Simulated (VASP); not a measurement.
# BaNbNO2 (P4/mmm) in VASP: a series of runs

BaNbNO2 is run at these levels: PBEsol+U; tasks: single point.

All numbers are computed with VASP 6.6.1; they aren't measurements. Logs are shortened: lines on timing, memory, paths and dates and some standing lists are left out, and cuts for length are marked.

## (1) The cell of the first run

The structure is tetragonal, space group P4/mmm (No. 123). Conventional cell: a = 4.169 Å, b = 4.169 Å, c = 4.151 Å, α = 90.00°, β = 90.00°, γ = 90.00°. Within 3.9 Å of Ba (site symmetry 4/mmm) lie 8 O at 2.94 Å and 4 N at 2.95 Å and 8 Nb at 3.61 Å. Within 2.7 Å of Nb (site symmetry 4/mmm) lie 2 N at 2.08 Å and 4 O at 2.08 Å. Within 2.7 Å of N (site symmetry 4/mmm) lie 2 Nb at 2.08 Å. O (site symmetry mmm) has 2 Nb at 2.08 Å within 2.8 Å.

## (2) Single point, PBEsol+U

The input, INCAR:

```
SYSTEM = BaNbNO2
  PREC = Accurate
  ENCUT = 520
  EDIFF = 1E-6
  ISMEAR = 0
  SIGMA = 0.01
  LREAL = .FALSE.
  LASPH = .TRUE.
  NELM = 150
  ALGO = Normal
  ISIF = 2
  LWAVE = .FALSE.
  LCHARG = .FALSE.
  LMAXMIX = 4
  LDAU = .TRUE.
  LDAUTYPE = 2
  LDAUL = -1 2 -1 -1
  LDAUU = 0 2 0 0
  LDAUJ = 0 0 0 0
  LDAUPRINT = 1
  GGA = PS
  NBANDS = 28
```

The input, KPOINTS:

```
Automatic mesh
0
G
  4 4 4
  0 0 0
```

The input, POSCAR:

```
BaNbNO2
1.0
    4.1690040000      0.0000000000      0.0000000000
    0.0000000000      4.1690040000      0.0000000000
    0.0000000000      0.0000000000      4.1512080000
Ba Nb N O
1 1 1 2
Direct
    0.0000000000      0.0000000000      0.0000000000
    0.5000000000      0.5000000000      0.5000000000
    0.5000000000      0.5000000000      0.0000000000
    0.0000000000      0.5000000000      0.5000000000
    0.5000000000      0.0000000000      0.5000000000
```

Potentials or basis: VASP PAW PBE potentials, release 64 (Ba_sv, Nb_sv, N, O).

Command:

```
$ cat potpaw_PBE.64/Ba_sv/POTCAR potpaw_PBE.64/Nb_sv/POTCAR potpaw_PBE.64/N/POTCAR potpaw_PBE.64/O/POTCAR > POTCAR
$ mpirun -np 1 vasp_std > vasp.out
```

OUTCAR:

```text
SYSTEM = BaNbNO2
   PREC = Accurate
   ENCUT = 520
   EDIFF = 1E-6
   ISMEAR = 0
   LREAL = .FALSE.
   LASPH = .TRUE.
   NELM = 150
   ISIF = 2
   GGA = PS

 ion  position               nearest neighbor table
   1  0.000  0.000  0.000-   4 2.94   5 2.94   4 2.94   5 2.94   4 2.94   4 2.94   5 2.94   5 2.94
                             3 2.95   3 2.95   3 2.95   3 2.95   2 3.61   2 3.61   2 3.61   2 3.61
   2  0.500  0.500  0.500-   3 2.08   3 2.08   5 2.08   4 2.08   5 2.08   4 2.08   1 3.61   1 3.61
                             1 3.61   1 3.61   1 3.61   1 3.61   1 3.61   1 3.61
   3  0.500  0.500  0.000-   2 2.08   2 2.08   1 2.95   1 2.95   1 2.95   1 2.95
   4  0.000  0.500  0.500-   2 2.08   2 2.08   1 2.94   1 2.94   1 2.94   1 2.94
   5  0.500  0.000  0.500-   2 2.08   2 2.08   1 2.94   1 2.94   1 2.94   1 2.94

  LATTYP: Found a simple tetragonal cell.
 ALAT       =     4.1690040000
 C/A-ratio  =     0.9957313545

  Lattice vectors:

 A1 = (   4.1690040000,   0.0000000000,   0.0000000000)
 A2 = (   0.0000000000,   4.1690040000,   0.0000000000)
 A3 = (   0.0000000000,   0.0000000000,   4.1512080000)

Analysis of symmetry for initial positions (statically):
=====================================================================
 Subroutine PRICEL returns:
 Original cell was already a primitive cell.

 Routine SETGRP: Setting up the symmetry group for a
 simple tetragonal supercell.

 Subroutine GETGRP returns: Found 16 space group operations
 (whereof 16 operations were pure point group operations)
 out of a pool of 16 trial point group operations.

The static configuration has the point symmetry D_4h.

Analysis of symmetry for dynamics (positions and initial velocities):
=====================================================================
 Subroutine PRICEL returns:
 Original cell was already a primitive cell.

 Routine SETGRP: Setting up the symmetry group for a
 simple tetragonal supercell.

 Subroutine GETGRP returns: Found 16 space group operations
 (whereof 16 operations were pure point group operations)
 out of a pool of 16 trial point group operations.

The dynamic configuration has the point symmetry D_4h.

 Subroutine INISYM returns: Found 16 space group operations
 (whereof 16 operations are pure point group operations),
 and found     1 'primitive' translations

----------------------------------------------------------------------------------------

                                     Primitive cell

  volume of cell :      72.1505

  direct lattice vectors                    reciprocal lattice vectors
     4.169004000  0.000000000  0.000000000     0.239865445  0.000000000  0.000000000
     0.000000000  4.169004000  0.000000000     0.000000000  0.239865445  0.000000000
     0.000000000  0.000000000  4.151208000     0.000000000  0.000000000  0.240893735

  length of vectors
     4.169004000  4.169004000  4.151208000     0.239865445  0.239865445  0.240893735

  position of ions in fractional coordinates (direct lattice)
     0.000000000  0.000000000  0.000000000
     0.500000000  0.500000000  0.500000000
     0.500000000  0.500000000  0.000000000
     0.000000000  0.500000000  0.500000000
     0.500000000  0.000000000  0.500000000

  ion indices of the primitive-cell ions
   primitive index   ion index
                 1           1
                 2           2
                 3           3
                 4           4
                 5           5

----------------------------------------------------------------------------------------
[... 52 lines left out ...]
   NGXF,Y,Z  is equivalent  to a cutoff of  25.52, 25.52, 25.63 a.u.
 SYSTEM =  BaNbNO2
   PREC   = accura    normal or accurate (medium, high low for compatibility)
   ISTART =      0    job   : 0-new  1-cont  2-samecut
   ICHARG =      2    charge: 1-file 2-atom 10-const
   ISPIN  =      1    spin polarized calculation?
   LNONCOLLINEAR =      F non collinear calculations
   LSORBIT =      F    spin-orbit coupling
   LASPH  =      T    aspherical Exc in radial PAW
   ENCUT  =  520.0 eV  38.22 Ry    6.18 a.u.   7.75  7.75  7.72*2*pi/ulx,y,z
   NELM   =    150;   NELMIN=  2; NELMDL= -5     # of ELM steps
   EDIFF  = 0.1E-05   stopping-criterion for ELM
   LREAL  =      F    real-space projection
   EDIFFG = 0.1E-04   stopping-criterion for IOM
   NSW    =      0    number of steps for IOM
   IBRION =     -1    ionic relax: 0-MD 1-quasi-New 2-CG
   NFREE  =      0    steps in history (QN), initial steepest desc. (CG)
   ISIF   =      2    stress and relaxation
   ISYM   =      2    0-nonsym 1-usesym 2-fastsym
   POTIM  = 0.5000    time-step for ionic-motion
   TEBEG  =    0.0;   TEEND  =   0.0 temperature during run
   PSTRESS=    0.0 pullay stress
   NELECT =      40.0000    total number of electrons
   NUPDOWN=      -1.0000    fix difference up-down
   EMIN   =  10.00;   EMAX   =-10.00  energy-range for DOS
   EFERMI =   0.00;   METHOD = LEGACY
   ISMEAR =     0;   SIGMA  =   0.01  broadening in eV -4-tet -1-fermi 0-gaus
   EFERMI_NEDOS =   21; number of points for ismear=-14 and -15
   IALGO  =     38    algorithm
   IMIX   =      4    mixing-type and parameters
     AMIX     =   0.40;   BMIX     =  1.00
     AMIX_MAG =   1.60;   BMIX_MAG =  1.00
  volume/ion in A,a.u.               =      14.43        97.38
  Fermi-wavevector in a.u.,A,eV,Ry     =   1.344875  2.541444 24.608690  1.808688
  Thomas-Fermi vector in A             =   2.472833
   LORBIT       =      0    0 simple, 1 ext, 2 COOP (PROOUT), +10 PAW based schemes
 LDA+U is selected, type is set to LDAUTYPE =  2
   angular momentum for each species LDAUL =    -1    2   -1   -1
   U (eV)           for each species LDAUU =   0.0  2.0  0.0  0.0
   J (eV)           for each species LDAUJ =   0.0  0.0  0.0  0.0
   GGA     = PS    functional components
   LHFCALC =     F    Hartree Fock is set to
   AEXX    =    0.0000 exact exchange contribution
   IVDW    =     0    specifies the selected vdW correction
   LEPSILON=     F    determine dielectric tensor
   LRPA    =     F    only Hartree local field effects (RPA)
 non-spin polarized calculation
 Gauss-broadening in eV      SIGMA  =   0.01
  energy-cutoff  :      520.00
  volume of cell :       72.15
 maximum number of plane-waves:      1956
 NGX is ok and might be reduce to    32
   NGX = 15   NGY = 15   NGZ = 15

atom =   2  type =  2  l = 2

 onsite density matrix

spin component  1

  0.1109 -0.0000  0.0000  0.0000  0.0000
 -0.0000  0.1755 -0.0000 -0.0000  0.0000
  0.0000 -0.0000  0.2748  0.0000  0.0000
  0.0000 -0.0000  0.0000  0.1755  0.0000
  0.0000  0.0000  0.0000  0.0000  0.2060

spin component  2

  0.1109 -0.0000  0.0000  0.0000  0.0000
 -0.0000  0.1755 -0.0000 -0.0000  0.0000
  0.0000 -0.0000  0.2748  0.0000  0.0000
  0.0000 -0.0000  0.0000  0.1755  0.0000
  0.0000  0.0000  0.0000  0.0000  0.2060

 occupancies and eigenvectors

  o =  0.1109  v =  1.0000  0.0000  0.0000  0.0000  0.0000  0.0000  0.0000  0.0000  0.0000  0.0000      0.0000  0.0000  0.0000  0.0000  0.0000  0.0000  0.0000  0.0000  0.0000  0.0000
  o =  0.1109  v =  0.0000  0.0000  0.0000  0.0000  0.0000  1.0000  0.0000  0.0000  0.0000  0.0000      0.0000  0.0000  0.0000  0.0000  0.0000  0.0000  0.0000  0.0000  0.0000  0.0000
  o =  0.1755  v =  0.0000 -0.9337  0.0000  0.3580  0.0000  0.0000  0.0000  0.0000  0.0000  0.0000      0.0000  0.0000  0.0000  0.0000  0.0000  0.0000  0.0000  0.0000  0.0000  0.0000
  o =  0.1755  v =  0.0000  0.0000  0.0000  0.0000  0.0000  0.0000 -0.9337  0.0000  0.3580  0.0000      0.0000  0.0000  0.0000  0.0000  0.0000  0.0000  0.0000  0.0000  0.0000  0.0000
  o =  0.1755  v =  0.0000 -0.3580  0.0000 -0.9337 -0.0000  0.0000  0.0000  0.0000  0.0000  0.0000      0.0000  0.0000  0.0000  0.0000  0.0000  0.0000  0.0000  0.0000  0.0000  0.0000
  o =  0.1755  v =  0.0000  0.0000  0.0000  0.0000  0.0000  0.0000 -0.3580  0.0000 -0.9337 -0.0000      0.0000  0.0000  0.0000  0.0000  0.0000  0.0000  0.0000  0.0000  0.0000  0.0000
  o =  0.2060  v =  0.0000  0.0000 -0.0000 -0.0000  1.0000  0.0000  0.0000  0.0000  0.0000  0.0000      0.0000  0.0000  0.0000  0.0000  0.0000  0.0000  0.0000  0.0000  0.0000  0.0000
  o =  0.2060  v =  0.0000  0.0000  0.0000  0.0000  0.0000  0.0000  0.0000 -0.0000 -0.0000  1.0000      0.0000  0.0000  0.0000  0.0000  0.0000  0.0000  0.0000  0.0000  0.0000  0.0000
  o =  0.2748  v =  0.0000  0.0000  0.0000  0.0000  0.0000  0.0000 -0.0000 -1.0000 -0.0000 -0.0000      0.0000  0.0000  0.0000  0.0000  0.0000  0.0000  0.0000  0.0000  0.0000  0.0000
  o =  0.2748  v =  0.0000 -0.0000 -1.0000 -0.0000 -0.0000  0.0000  0.0000  0.0000  0.0000  0.0000      0.0000  0.0000  0.0000  0.0000  0.0000  0.0000  0.0000  0.0000  0.0000  0.0000

 number of electron      40.0000007 magnetization

 Free energy of the ion-electron system (eV)
  ---------------------------------------------------
  ext. energy  EPLUGINS =         0.00000000
  ---------------------------------------------------
  free energy    TOTEN  =       -41.81417804 eV

  energy without entropy =      -41.81417804  energy(sigma->0) =      -41.81417804

 E-fermi :   5.3860     XC(G=0): -11.2401

 val. band max:        5.3285483582   @ k =   0.0000   0.0000   0.0000
 cond. band min:       5.4324834251   @ k =   0.0000   0.0000   0.0000
 fundamental gap:      0.1039350669
 Fermi energy:         5.3860493363

 k-point     1 :       0.0000    0.0000    0.0000
  band No.  band energies     occupation
      1     -50.9598      2.00000
      2     -27.1113      2.00000
      3     -27.1113      2.00000
      4     -26.7640      2.00000
      5     -20.9788      2.00000
      6     -12.9638      2.00000
[... 547 lines left out ...]
     27      13.3703      0.00000
     28      13.4850      0.00000

------------------------ aborting loop because EDIFF is reached ----------------------------------------

  FORCE on cell =-STRESS in cart. coord.  units (eV):
  Direction    XX          YY          ZZ          XY          YZ          ZX
  --------------------------------------------------------------------------------------
  -------------------------------------------------------------------------------------
  Total       -3.3602702     -3.3602702     -3.1060359      0.0000000      0.0000000      0.0000000
  in kB      -74.6183542    -74.6183542    -68.9728130      0.0000000      0.0000000      0.0000000
  external PRESSURE =     -72.7365071 kB  Pullay stress =       0.0000000 kB

 VOLUME and BASIS-vectors are now :
 -----------------------------------------------------------------------------
  energy-cutoff  :      520.00
  volume of cell :       72.15
      direct lattice vectors                 reciprocal lattice vectors
     4.169004000  0.000000000  0.000000000     0.239865445  0.000000000  0.000000000
     0.000000000  4.169004000  0.000000000     0.000000000  0.239865445  0.000000000
     0.000000000  0.000000000  4.151208000     0.000000000  0.000000000  0.240893735

 POSITION                                       TOTAL-FORCE (eV/Angst)
 -----------------------------------------------------------------------------------
      0.00000      0.00000      0.00000         0.000000      0.000000      0.000000
      2.08450      2.08450      2.07560         0.000000      0.000000      0.000000
      2.08450      2.08450      0.00000         0.000000      0.000000      0.000000
      0.00000      2.08450      2.07560         0.000000      0.000000      0.000000
      2.08450      0.00000      2.07560         0.000000      0.000000      0.000000
 -----------------------------------------------------------------------------------
    total drift:                                0.000000     -0.000000     -0.000000

  FREE ENERGIE OF THE ION-ELECTRON SYSTEM (eV)
  ---------------------------------------------------
  free  energy   TOTEN  =       -41.8141780402 eV

  energy  without entropy=      -41.8141780402  energy(sigma->0) =      -41.81417804
```

It took 86 s on 1 thread of AMD EPYC 7R13, shared host; peak memory 0.17 GiB.

Results:

```yaml
Free_energy: -41.8142 eV
Pressure: -7.3 GPa
Band_gap_on_the_k_mesh: 0.10 eV, direct
```

Stress tensor (GPa, compression positive):
```
-7.46  0.00  0.00
 0.00 -7.46  0.00
 0.00  0.00 -6.90
```

Eigenvalues of the final occupation matrices:
```
    site  spin  trace               eigenvalues
site 2 d     1   0.94  0.11 0.18 0.18 0.21 0.27
site 2 d     2   0.94  0.11 0.18 0.18 0.21 0.27
```

Caveat: the PAW data sets were made with another functional, which shifts forces and pressure a little; spin-orbit coupling is left out, which moves the levels of the heavy elements. A k mesh can miss the band edges.

(Part 1 of 2 ends here.)
